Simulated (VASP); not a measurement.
Consider the following.

HgS is taken in the cubic space group F-43m (No. 216), the zinc blende structure, Pearson symbol cF8. Cell: a = 5.9121 Å, b = 5.9121 Å, c = 5.9121 Å, α = 90.00°, β = 90.00°, γ = 90.00°. Hg on 4a sees 4 S at 2.560 Å (tetrahedral). S on 4d is surrounded by 4 Hg at 2.560 Å (tetrahedral). (Neighbours: up to the widest gap in distance over summed covalent radii, below 1.35, at either atom; cation-cation and far metal-metal contacts left out.)
(The calculation used a cell of 2 atoms; values per cell refer to that cell.)

Method: PBE GGA with D3 dispersion (zero damping), VASP's PBE PAW potentials (set 64) (plane waves; VASP). Run with 520 eV cut-off, 11×11×11 Γ-centred mesh, first-order Methfessel-Paxton smearing of 0.10 eV, potentials Hg S.

Give the energy at these volumes per atom, relative to the lowest: 24.27, 25.05, 25.82, 26.60, 27.37 Å³.

19.1, 4.5, 0.0, 3.8, 14.6 meV/atom. A third-order Birch-Murnaghan fit gives B0 = 57.3 GPa and B0′ = 5.2.

Measured: a 5.841 Å at 295 K (computed value off by +1.2 %), as given by Cardona et al., (2009), arXiv:0908.2634. The calculation is for a static lattice, while the measured a holds thermal and zero-point effects, which are part of the difference.

The compound is HgS in the zinc blende structure, metacinnabar; cinnabar is the stable form. It was relaxed first.
